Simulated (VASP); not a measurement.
# BRh4 in VASP: single point with PBEsol

Aim: the single point of BRh4 with PBEsol.

Everything below comes from runs of VASP 6.6.1. Logs are shortened: lines on timing, memory, paths and dates and some standing lists are left out, and cuts for length are marked.

**1. The cell of the first run**

The cell holds a slab with vacuum, 5 atoms: a = 2.673 Å, b = 2.673 Å, c = 24.670 Å, α = 90.00°, β = 90.00°, γ = 90.00°.

**2. Single point, PBEsol**

Contents of INCAR:

```
SYSTEM = BRh4
ALGO = Fast
DIPOL = 0.5 0.5 0.495
EDIFF = 1E-6
ENCUT = 520
GGA = PS
IDIPOL = 3
ISIF = 2
ISMEAR = 0
LASPH = .True.
LCHARG = .False.
LDIPOL = .True.
LREAL = .False.
LWAVE = .False.
NBANDS = 40
NELM = 80
PREC = Accurate
SIGMA = 0.1
```

Contents of KPOINTS:

```
k-points
0
Gamma
  11 11 1
  0 0 0
```

Contents of POSCAR:

```
BRh4
1.0
    2.6728587967      0.0000000000      0.0000000000
    0.0000000000      2.6728587967      0.0000000000
    0.0000000000      0.0000000000     24.6699897408
Rh B
4 1
Direct
    0.5000000000      0.5000000000      0.3445481773
    0.0000000000      0.0000000000      0.4211593393
    0.5000000000      0.5000000000      0.4958843485
    0.0000000000      0.0000000000      0.5780121822
    0.0000000000      0.5000000000      0.6344297217
```

Potentials or basis: VASP PAW PBE potentials, release 64 (Rh_pv, B).

The run is started by

```bash
$ cat potpaw_PBE.64/Rh_pv/POTCAR potpaw_PBE.64/B/POTCAR > POTCAR
$ mpirun -np 1 vasp_std > vasp.out
```

OUTCAR:

```text
SYSTEM = BRh4
   EDIFF = 1E-6
   ENCUT = 520
   GGA = PS
   ISIF = 2
   ISMEAR = 0
   LASPH = .True.
   LREAL = .False.
   NELM = 80
   PREC = Accurate

 ion  position               nearest neighbor table
   1  0.500  0.500  0.345-   2 2.67   2 2.67   2 2.67   2 2.67
   2  0.000  0.000  0.421-   3 2.64   3 2.64   3 2.64   3 2.64   1 2.67   1 2.67   1 2.67   1 2.67

   3  0.500  0.500  0.496-   2 2.64   2 2.64   2 2.64   2 2.64   4 2.77   4 2.77   4 2.77   4 2.77

   4  0.000  0.000  0.578-   5 1.93   5 1.93   3 2.77   3 2.77   3 2.77   3 2.77
   5  0.000  0.500  0.634-   4 1.93   4 1.93

  LATTYP: Found a simple tetragonal cell.
 ALAT       =     2.6728587967
 C/A-ratio  =     9.2298140745

  Lattice vectors:

 A1 = (   2.6728587967,   0.0000000000,   0.0000000000)
 A2 = (   0.0000000000,   2.6728587967,   0.0000000000)
 A3 = (   0.0000000000,   0.0000000000,  24.6699897408)

Analysis of symmetry for initial positions (statically):
=====================================================================
 Subroutine PRICEL returns:
 Original cell was already a primitive cell.

 Routine SETGRP: Setting up the symmetry group for a
 simple tetragonal supercell.

 Subroutine GETGRP returns: Found  4 space group operations
 (whereof  4 operations were pure point group operations)
 out of a pool of 16 trial point group operations.

The static configuration has the point symmetry C_2v.

Analysis of symmetry for dynamics (positions and initial velocities):
=====================================================================
 Subroutine PRICEL returns:
 Original cell was already a primitive cell.

 Routine SETGRP: Setting up the symmetry group for a
 simple tetragonal supercell.

 Subroutine GETGRP returns: Found  4 space group operations
 (whereof  4 operations were pure point group operations)
 out of a pool of 16 trial point group operations.

The dynamic configuration has the point symmetry C_2v.

 Subroutine INISYM returns: Found  4 space group operations
 (whereof  4 operations are pure point group operations),
 and found     1 'primitive' translations

----------------------------------------------------------------------------------------

                                     Primitive cell

  volume of cell :     176.2467

  direct lattice vectors                    reciprocal lattice vectors
     2.672858797  0.000000000  0.000000000     0.374131249  0.000000000  0.000000000
[... 101 lines left out ...]
   TEBEG  =    0.0;   TEEND  =   0.0 temperature during run
   PSTRESS=    0.0 pullay stress
   NELECT =      63.0000    total number of electrons
   NUPDOWN=      -1.0000    fix difference up-down
   EMIN   =  10.00;   EMAX   =-10.00  energy-range for DOS
   EFERMI =   0.00;   METHOD = LEGACY
   ISMEAR =     0;   SIGMA  =   0.10  broadening in eV -4-tet -1-fermi 0-gaus
   EFERMI_NEDOS =   21; number of points for ismear=-14 and -15
   IALGO  =     68    algorithm
   IMIX   =      4    mixing-type and parameters
     AMIX     =   0.40;   BMIX     =  1.00
     AMIX_MAG =   1.60;   BMIX_MAG =  1.00
  volume/ion in A,a.u.               =      35.25       237.87
  Fermi-wavevector in a.u.,A,eV,Ry     =   1.161845  2.195568 18.366269  1.349883
  Thomas-Fermi vector in A             =   2.298412
   LORBIT       =      0    0 simple, 1 ext, 2 COOP (PROOUT), +10 PAW based schemes
   GGA     = PS    functional components
   LHFCALC =     F    Hartree Fock is set to
   AEXX    =    0.0000 exact exchange contribution
   IVDW    =     0    specifies the selected vdW correction
   LEPSILON=     F    determine dielectric tensor
   LRPA    =     F    only Hartree local field effects (RPA)
 non-spin polarized calculation
 RMM-DIIS sequential band-by-band and
 Gauss-broadening in eV      SIGMA  =   0.10
  energy-cutoff  :      520.00
  volume of cell :      176.25
 maximum number of plane-waves:      4777
   NGX =  9   NGY =  9   NGZ = 91

 dipolmoment           0.000000      0.000000      0.025998 electrons x Angstroem

 number of electron      62.9999989 magnetization

 dipolmoment           0.000000      0.000000     -0.008029 electrons x Angstroem

 Free energy of the ion-electron system (eV)
  ---------------------------------------------------
  ext. energy  EPLUGINS =         0.00000000
  ---------------------------------------------------
  free energy    TOTEN  =       -35.96247435 eV

  energy without entropy =      -35.93693048  energy(sigma->0) =      -35.94970241

 E-fermi :   0.7663     XC(G=0):  -5.7309

 val. band max:        0.7544728659   @ k =   0.4545   0.0000   0.0000
 cond. band min:       0.7893776747   @ k =   0.0909   0.0909   0.0000
 fundamental gap:      0.0349048088
 Fermi energy:         0.7663095420

 k-point     1 :       0.0000    0.0000    0.0000
  band No.  band energies     occupation
      1     -46.2248      2.00000
      2     -46.0579      2.00000
      3     -45.8897      2.00000
      4     -45.8819      2.00000
      5     -45.7581      2.00000
      6     -45.6861      2.00000
[... 1021 lines left out ...]
     39       7.3453      0.00000
     40       8.0060      0.00000

 [... further k-points ...]

------------------------ aborting loop because EDIFF is reached ----------------------------------------

 vacuum level on the upper side and lower side of the slab       (xc-potential included)        -0.232        -0.028

  FORCE on cell =-STRESS in cart. coord.  units (eV):
  Direction    XX          YY          ZZ          XY          YZ          ZX
  --------------------------------------------------------------------------------------
  -------------------------------------------------------------------------------------
  Total       -1.6269837      0.0257523     -0.9797261      0.0000000      0.0000000      0.0000000
  in kB      -14.7901571      0.2341021     -8.9062369      0.0000000      0.0000000      0.0000000
  external PRESSURE =      -7.8207640 kB  Pullay stress =       0.0000000 kB

 VOLUME and BASIS-vectors are now :
 -----------------------------------------------------------------------------
  energy-cutoff  :      520.00
  volume of cell :      176.25
      direct lattice vectors                 reciprocal lattice vectors
     2.672858797  0.000000000  0.000000000     0.374131249  0.000000000  0.000000000
     0.000000000  2.672858797  0.000000000     0.000000000  0.374131249  0.000000000
     0.000000000  0.000000000 24.669989741     0.000000000  0.000000000  0.040535080

 POSITION                                       TOTAL-FORCE (eV/Angst)
 -----------------------------------------------------------------------------------
      1.33643      1.33643      8.50000         0.000000      0.000000      0.551097
      0.00000      0.00000     10.39000         0.000000      0.000000     -0.546063
      1.33643      1.33643     12.23346         0.000000      0.000000      0.000483
      0.00000      0.00000     14.25955         0.000000      0.000000     -0.093189
      0.00000      1.33643     15.65137         0.000000      0.000000      0.087672
 -----------------------------------------------------------------------------------
    total drift:                               -0.000000     -0.000000     -0.000067

  FREE ENERGIE OF THE ION-ELECTRON SYSTEM (eV)
  ---------------------------------------------------
  free  energy   TOTEN  =       -35.9624743468 eV

  energy  without entropy=      -35.9369304769  energy(sigma->0) =      -35.94970241

 vacuum level on the upper side and lower side of the slab         5.519         5.727
```

OSZICAR:

```text
N       E                     dE             d eps       ncg     rms          rms(c)
DAV:   1     0.602954479139E+03    0.60295E+03   -0.39357E+04  3624   0.147E+03
DAV:   2    -0.226412910178E+02   -0.62560E+03   -0.60437E+03  3192   0.434E+02
DAV:   3    -0.384953583848E+02   -0.15854E+02   -0.15350E+02  3336   0.759E+01
DAV:   4    -0.387919184854E+02   -0.29656E+00   -0.29619E+00  3496   0.986E+00
[... 25 lines left out ...]
RMM:  30    -0.359624669560E+02   -0.29959E-05   -0.40735E-07  1749   0.231E-03    0.668E-04
RMM:  31    -0.359624704268E+02   -0.34708E-05   -0.91553E-08   842   0.110E-03    0.489E-04
RMM:  32    -0.359624730741E+02   -0.26472E-05   -0.12269E-07   825   0.104E-03    0.508E-04
RMM:  33    -0.359624740930E+02   -0.10190E-05   -0.77017E-08   698   0.953E-04    0.259E-04
RMM:  34    -0.359624743468E+02   -0.25372E-06   -0.34109E-08   561   0.901E-04
   1 F= -.35962474E+02 E0= -.35949702E+02  d E =-.255439E-01
```

It took 4 min on 1 thread of Intel Xeon 6975P-C (Granite Rapids), shared host; peak memory 0.38 GiB.

Results:

```
Free energy            : -35.9625 eV
Largest force          : 0.551 eV/Å
Band gap on the k mesh : zero (an odd number of electrons rules out a gap without spin polarisation)
```

Forces on the atoms (eV/Å):
```
Rh   0.000  0.000  0.551
Rh   0.000  0.000 -0.546
Rh   0.000  0.000  0.000
Rh   0.000  0.000 -0.093
B    0.000  0.000  0.088
```

Levels at points of the mesh, in eV from the Fermi level:
```
           k point  band 29  band 30  band 31  band 32  band 33  band 34  band 35  band 36
(0.00, 0.00, 0.00)    -0.84    -0.81    -0.65    -0.23     0.22     0.57     0.62     0.64
```

Caveat: the PAW data sets were made with another functional, which shifts forces and pressure a little.
